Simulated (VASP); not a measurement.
# Quasiparticle energies of GaSe in VASP, part 2 of 3

Aim: the quasiparticle gap of GaSe, and what it costs to get it. The cell has space group P6_3/mmc. The start is a cell from a database of measured crystal structures.

VASP 6.6.1, plane waves and PAW; the level of theory is named at each step.

So far, quasiparticle gap on the mesh (eV): step 3 (G0W0, ENCUTGW 80, bands in the sums 320) 1.82. Also gap on the k-mesh (eV): step 2 (empty bands) 1.18.

The database entry behind the starting cell differs from later determinations by our own check (a about 0.4 % short), so it need not match the best structure at ambient conditions.

**4. Empty bands**

This step: PBE; plane waves and PAW (Ga_d_GW, Se_GW) (VASP 6.6.1).

The empty bands are made again, for the run that follows.

Contents of INCAR:

```
SYSTEM = GaSe
PREC = Accurate
ENCUT = 430
ISMEAR = 0
SIGMA = 0.01
LREAL = .FALSE.
GGA = PE
NBANDS = 512
ALGO = Exact
NELM = 1
LWAVE = .TRUE.
LCHARG = .FALSE.
LOPTICS = .TRUE.
NEDOS = 1000
CSHIFT = 0.1
```

Contents of POSCAR:

```
GaSe
1.0
    3.7420000000      0.0000000000      0.0000000000
   -1.8710000000      3.2406670610      0.0000000000
    0.0000000000      0.0000000000     15.9190000000
Ga Se
4 4
Direct
    0.3333333333      0.6666666667      0.1770000000
    0.6666666667      0.3333333333      0.6770000000
    0.3333333333      0.6666666667      0.3230000000
    0.6666666667      0.3333333333      0.8230000000
    0.3333333333      0.6666666667      0.6000000000
    0.6666666667      0.3333333333      0.1000000000
    0.3333333333      0.6666666667      0.9000000000
    0.6666666667      0.3333333333      0.4000000000
```

Contents of KPOINTS:

```
Automatic mesh
0
Gamma
6 6 1
0 0 0
```

The projector-augmented-wave data sets are Ga_d_GW and Se_GW (PBE family, release 64).

Command:

```bash
> mpirun -np 8 vasp_std
```

The log of the run:

```text
[banner, memory and clock lines left out]
running    8 mpi-ranks, on    1 nodes
[...]
[... a notice as in an earlier step ...]

 LDA part: xc-table for (Slater+PW92), standard interpolation
 found WAVECAR, reading the header
  number of bands has changed, file:    48 present:   512
  trying to continue reading WAVECAR, but it might fail
 POSCAR, INCAR and KPOINTS ok, starting setup
[...]
reading WAVECAR
 random initialization beyond band           48
 the WAVECAR file was read successfully
 initial charge from wavefunction
 entering main loop
       N       E                     dE             d eps       ncg     rms          rms(c)
DIA:   1    -0.299556868628E+02   -0.29956E+02    0.00000E+00     0   0.000E+00
   1 F= -.29955687E+02 E0= -.29955687E+02  d E =-.352677E-49
 writing wavefunctions
 optical routines
 imaginary and real dielectric function
 recalculating local potential from charge density
 direction            1
 direction            2
 direction            3
```

Elapsed: 3.4 min, on 8 MPI ranks of AMD EPYC 7R43, shared host; peak memory 4.1 GiB.

Parts of OUTCAR (step 4):

```text
  Total        2.4766395      2.4766395      6.0411699     -0.0000000     -0.0000000     -0.0000000
  in kB       20.5550904     20.5550904     50.1392287     -0.0000000     -0.0000000     -0.0000000
  external PRESSURE =      30.4164698 kB  Pullay stress =       0.0000000 kB

 POSITION                                       TOTAL-FORCE (eV/Angst)
 -----------------------------------------------------------------------------------
     -0.00000      2.16044      2.81766         0.000000      0.000000     -1.245288
      1.87100      1.08022     10.77716        -0.000000     -0.000000     -1.245288
     -0.00000      2.16044      5.14184         0.000000      0.000000      1.245288
      1.87100      1.08022     13.10134        -0.000000     -0.000000      1.245288
     -0.00000      2.16044      9.55140         0.000000      0.000000      0.242951
      1.87100      1.08022      1.59190         0.000000     -0.000000      0.242951
     -0.00000      2.16044     14.32710         0.000000      0.000000     -0.242951
      1.87100      1.08022      6.36760         0.000000     -0.000000     -0.242951
 -----------------------------------------------------------------------------------
    total drift:                                0.000000     -0.000000      0.000000

  FREE ENERGIE OF THE ION-ELECTRON SYSTEM (eV)
  ---------------------------------------------------
  free  energy   TOTEN  =       -29.9556868628 eV

  energy  without entropy=      -29.9556868628  energy(sigma->0) =      -29.95568686

[... 1 part as in an earlier step ...]

[... 2 further parts left out ...]
[key lines of the parts left out:]
E-fermi :   3.4399
```

WAVECAR now holds 512 bands for 76 electrons.

**5. G0W0, ENCUTGW 110, bands in the sums 512**

This step: G0W0 on PBE; plane waves and PAW (Ga_d_GW, Se_GW) (VASP 6.6.1).

ENCUTGW rises to 110 eV and the bands with it, to about the number of plane waves under that cutoff.

Contents of INCAR:

```
SYSTEM = GaSe
PREC = Accurate
ENCUT = 430
ISMEAR = 0
SIGMA = 0.01
LREAL = .FALSE.
GGA = PE
NBANDS = 512
ALGO = EVGW0
NELMGW = 1
ENCUTGW = 110
NOMEGA = 48
PRECFOCK = Fast
NBANDSGW = 48
LWAVE = .FALSE.
LCHARG = .FALSE.
```

POSCAR is that of step 4.

KPOINTS is that of step 4.

Command:

```bash
> mpirun -np 8 vasp_std
```

The log of the run:

```text
[banner, memory and clock lines left out]
running    8 mpi-ranks, on    1 nodes
[...]
[... a notice as in an earlier step ...]

|                                                                             |
|           W    W    AA    RRRRR   N    N  II  N    N   GGGG   !!!           |
|           W    W   A  A   R    R  NN   N  II  NN   N  G    G  !!!           |
|           W    W  A    A  R    R  N N  N  II  N N  N  G       !!!           |
|           W WW W  AAAAAA  RRRRR   N  N N  II  N  N N  G  GGG   !            |
|           WW  WW  A    A  R   R   N   NN  II  N   NN  G    G                |
|           W    W  A    A  R    R  N    N  II  N    N   GGGG   !!!           |
|                                                                             |
|     The default for ENCUTGWSOFT is different in this version of VASP.       |
|     please manually set ENCUTGWSOFT =110 in the INCAR file.                 |
|                                                                             |

[...]
total number of BLAS operations       9006.98 Gflops
NQ=   3    0.3333    0.0000    0.0000,
|.........|.........|.........|.........|.........|.........|.........|.........
 performed       7182000 updates of chi_q(r,r)
 total number of BLAS operations      14683.66 Gflops
NQ=   4    0.5000    0.0000    0.0000,
|.........|.........|.........|.........|.........|.........|.........|.........
 performed       9314000 updates of chi_q(r,r)
 total number of BLAS operations      18846.81 Gflops
NQ=   5    0.1667    0.1667    0.0000,
|.........|.........|.........|.........|.........|.........|.........|.........
 performed      12085000 updates of chi_q(r,r)
 total number of BLAS operations      24545.94 Gflops
NQ=   6    0.3333    0.1667    0.0000,
|.........|.........|.........|.........|.........|.........|.........|.........
 performed      15151000 updates of chi_q(r,r)
 total number of BLAS operations      30976.51 Gflops
NQ=   7    0.3333    0.3333    0.0000,
|.........|.........|.........|.........|.........|.........|.........|.........
 performed      17037000 updates of chi_q(r,r)
 total number of BLAS operations      34856.28 Gflops
 resolving degeneracies of screened two electron integrals

 calculate QP shifts <psi_nk| G(iteration)W_0 |psi_nk>: iteration 1
 entering main loop
[key lines of the parts left out:]
E-fermi :   3.9295
```

Run time: 12 min. Hardware: 8 MPI ranks; peak memory 4.6 GiB.

From OUTCAR (step 5):

```text
 QP shifts <psi_nk| G(iteration)W_0 |psi_nk>: iteration 1
 for sc-GW calculations column KS-energies equals QP-energies in previous step
 and V_xc(KS)=  KS-energies - (<T + V_ion + V_H > + <T+V_H+V_ion>^1  + <V_x>^1)
 k-point   1 :       0.0000    0.0000    0.0000
  band No.  KS-energies  QP-energies   sigma(KS)   V_xc(KS)     V^pw_x(r,r')   Z            occupation Imag(sigma)
    ...
     35       2.2834       1.6989     -13.2898     -12.5149     -14.8174       0.7542       2.0000       0.0819
     36       2.4243       1.8534     -13.3682     -12.6131     -14.8332       0.7560       2.0000       0.0798
     37       2.4243       1.8534     -13.3682     -12.6131     -14.8332       0.7560       2.0000       0.0798
     38       3.3374       2.7700     -12.9100     -12.1628     -14.0662       0.7593       2.0000       0.0693
     39       4.5215       4.9933     -10.3861     -10.9911      -6.8936       0.7798       0.0000      -0.0491
     40       5.5404       5.9920     -10.8669     -11.4535      -7.2334       0.7698       0.0000      -0.0545
     41       5.8170       6.1954      -9.9618     -10.4479      -6.0680       0.7786       0.0000      -0.0647
     42       5.8968       6.2859     -10.0855     -10.5855      -6.2026       0.7781       0.0000      -0.0627
    ...

[... 1 part as in an earlier step ...]

[... 2 further parts left out ...]
[key lines of the parts left out:]
E-fermi :   3.9295
```

The gap is now 1.915 eV, +98 meV against the GW run before. The band edges change places after GW: the least gap now runs from band 38 at Γ to band 39 at (0.333, 0.333, 0), while the states that bound the starting gap (band 38 at Γ, band 39 at Γ) lie 2.223 eV apart. Spin-orbit coupling is left out.

**6. Empty bands**

This step: PBE; plane waves and PAW (Ga_d_GW, Se_GW) (VASP 6.6.1).

The empty bands are made again, for the run that follows.

Contents of INCAR:

```
SYSTEM = GaSe
PREC = Accurate
ENCUT = 430
ISMEAR = 0
SIGMA = 0.01
LREAL = .FALSE.
GGA = PE
NBANDS = 728
ALGO = Exact
NELM = 1
LWAVE = .TRUE.
LCHARG = .FALSE.
LOPTICS = .TRUE.
NEDOS = 1000
CSHIFT = 0.1
```

POSCAR is that of step 5.

KPOINTS is that of step 5.

Command:

```bash
> mpirun -np 8 vasp_std
```

The log of the run:

```text
[banner, memory and clock lines left out]
running    8 mpi-ranks, on    1 nodes
[...]
[... a notice as in an earlier step ...]

 LDA part: xc-table for (Slater+PW92), standard interpolation
 found WAVECAR, reading the header
  number of bands has changed, file:    48 present:   728
  trying to continue reading WAVECAR, but it might fail
 POSCAR, INCAR and KPOINTS ok, starting setup
[...]
reading WAVECAR
 random initialization beyond band           48
 the WAVECAR file was read successfully
 initial charge from wavefunction
 entering main loop
       N       E                     dE             d eps       ncg     rms          rms(c)
DIA:   1    -0.299556868631E+02   -0.29956E+02    0.00000E+00     0   0.000E+00
   1 F= -.29955687E+02 E0= -.29955687E+02  d E =-.920870E-63
 writing wavefunctions
 optical routines
 imaginary and real dielectric function
 recalculating local potential from charge density
 direction            1
 direction            2
 direction            3
```

Elapsed: 2.7 min, on 8 MPI ranks; peak memory 4.2 GiB.

Parts of OUTCAR (step 6):

```text
  Total        2.4766395      2.4766395      6.0411699      0.0000000      0.0000000      0.0000000
  in kB       20.5550904     20.5550904     50.1392288      0.0000000      0.0000000      0.0000000
  external PRESSURE =      30.4164698 kB  Pullay stress =       0.0000000 kB

 POSITION                                       TOTAL-FORCE (eV/Angst)
 -----------------------------------------------------------------------------------
     -0.00000      2.16044      2.81766         0.000000      0.000000     -1.245288
      1.87100      1.08022     10.77716        -0.000000     -0.000000     -1.245288
     -0.00000      2.16044      5.14184         0.000000      0.000000      1.245288
      1.87100      1.08022     13.10134        -0.000000      0.000000      1.245288
     -0.00000      2.16044      9.55140        -0.000000      0.000000      0.242951
      1.87100      1.08022      1.59190        -0.000000      0.000000      0.242951
     -0.00000      2.16044     14.32710        -0.000000      0.000000     -0.242951
      1.87100      1.08022      6.36760         0.000000      0.000000     -0.242951
 -----------------------------------------------------------------------------------
    total drift:                                0.000000     -0.000000      0.000000

  FREE ENERGIE OF THE ION-ELECTRON SYSTEM (eV)
  ---------------------------------------------------
  free  energy   TOTEN  =       -29.9556868631 eV

  energy  without entropy=      -29.9556868631  energy(sigma->0) =      -29.95568686

[... 1 part as in an earlier step ...]

[... 2 further parts left out ...]
[key lines of the parts left out:]
E-fermi :   3.4542
```

WAVECAR now holds 728 bands for 76 electrons.

**7. G0W0, ENCUTGW 140, bands in the sums 728**

This step: G0W0 on PBE; plane waves and PAW (Ga_d_GW, Se_GW) (VASP 6.6.1).

ENCUTGW rises to 140 eV and the bands with it, to about the number of plane waves under that cutoff.

Contents of INCAR:

```
SYSTEM = GaSe
PREC = Accurate
ENCUT = 430
ISMEAR = 0
SIGMA = 0.01
LREAL = .FALSE.
GGA = PE
NBANDS = 728
ALGO = EVGW0
NELMGW = 1
ENCUTGW = 140
NOMEGA = 48
PRECFOCK = Fast
NBANDSGW = 48
LWAVE = .FALSE.
LCHARG = .FALSE.
```

POSCAR is that of step 6.

KPOINTS is that of step 6.

Command:

```bash
> mpirun -np 8 vasp_std
```

The log of the run:

```text
[banner, memory and clock lines left out]
running    8 mpi-ranks, on    1 nodes
[...]
[... a notice as in an earlier step ...]

|                                                                             |
|           W    W    AA    RRRRR   N    N  II  N    N   GGGG   !!!           |
|           W    W   A  A   R    R  NN   N  II  NN   N  G    G  !!!           |
|           W    W  A    A  R    R  N N  N  II  N N  N  G       !!!           |
|           W WW W  AAAAAA  RRRRR   N  N N  II  N  N N  G  GGG   !            |
|           WW  WW  A    A  R   R   N   NN  II  N   NN  G    G                |
|           W    W  A    A  R    R  N    N  II  N    N   GGGG   !!!           |
|                                                                             |
|     The default for ENCUTGWSOFT is different in this version of VASP.       |
|     please manually set ENCUTGWSOFT =140 in the INCAR file.                 |
|                                                                             |

[...]
total number of BLAS operations      28369.72 Gflops
NQ=   3    0.3333    0.0000    0.0000,
|.........|.........|.........|.........|.........|.........|.........|.........
 performed      10345000 updates of chi_q(r,r)
 total number of BLAS operations      44894.16 Gflops
NQ=   4    0.5000    0.0000    0.0000,
|.........|.........|.........|.........|.........|.........|.........|.........
 performed      13420000 updates of chi_q(r,r)
 total number of BLAS operations      57438.96 Gflops
NQ=   5    0.1667    0.1667    0.0000,
|.........|.........|.........|.........|.........|.........|.........|.........
 performed      17404000 updates of chi_q(r,r)
 total number of BLAS operations      74752.92 Gflops
NQ=   6    0.3333    0.1667    0.0000,
|.........|.........|.........|.........|.........|.........|.........|.........
 performed      21807000 updates of chi_q(r,r)
 total number of BLAS operations      93118.00 Gflops
NQ=   7    0.3333    0.3333    0.0000,
|.........|.........|.........|.........|.........|.........|.........|.........
 performed      24533000 updates of chi_q(r,r)
 total number of BLAS operations     104805.38 Gflops
 resolving degeneracies of screened two electron integrals

 calculate QP shifts <psi_nk| G(iteration)W_0 |psi_nk>: iteration 1
 entering main loop
[key lines of the parts left out:]
E-fermi :   3.9295
```

Elapsed: 20 min, on 8 MPI ranks; peak memory 7.2 GiB.

From OUTCAR (step 7):

```text
 QP shifts <psi_nk| G(iteration)W_0 |psi_nk>: iteration 1
 for sc-GW calculations column KS-energies equals QP-energies in previous step
 and V_xc(KS)=  KS-energies - (<T + V_ion + V_H > + <T+V_H+V_ion>^1  + <V_x>^1)
 k-point   1 :       0.0000    0.0000    0.0000
  band No.  KS-energies  QP-energies   sigma(KS)   V_xc(KS)     V^pw_x(r,r')   Z            occupation Imag(sigma)
    ...
     35       2.2834       1.5980     -13.4244     -12.5149     -14.8174       0.7536       2.0000       0.0585
     36       2.4243       1.7507     -13.5050     -12.6131     -14.8332       0.7552       2.0000       0.0570
     37       2.4243       1.7507     -13.5050     -12.6131     -14.8332       0.7552       2.0000       0.0570
     38       3.3374       2.6720     -13.0398     -12.1628     -14.0662       0.7587       2.0000       0.0517
     39       4.5215       4.9088     -10.4943     -10.9911      -6.8936       0.7795       0.0000      -0.0615
     40       5.5404       5.9041     -10.9808     -11.4535      -7.2334       0.7694       0.0000      -0.0606
     41       5.8170       6.1286     -10.0475     -10.4479      -6.0680       0.7782       0.0000      -0.0698
     42       5.8968       6.2145     -10.1771     -10.5855      -6.2026       0.7779       0.0000      -0.0678
    ...

[... 1 part as in an earlier step ...]

[... 2 further parts left out ...]
[key lines of the parts left out:]
E-fermi :   3.9295
```

The gap is now 1.976 eV, +61 meV against the GW run before. The band edges change places after GW: the least gap now runs from band 38 at Γ to band 39 at (0.333, 0.333, 0), while the states that bound the starting gap (band 38 at Γ, band 39 at Γ) lie 2.237 eV apart. Spin-orbit coupling is left out.

(Part 2 of 3 ends here.)

[Lines on the potential files, build, host, timing and source positions are cut from VASP's logs without a mark.]

[Logs are printed without paths, hosts, clocks, repeated set-up lines and the standing remarks that a program may print on its own settings, such as how far it seeks lower states.]

[Hosts, paths, dates, database ids (printed as entryN), source tags and the programs' standing remarks are cut or masked in the printed files.]

[Pressures printed for these runs are not shown converged in the cutoff: they can be off by several GPa and have the wrong sign.]

[In band tables of VASP the shares of atoms and orbitals are scaled to a sum of 1 inside the atoms' spheres.]
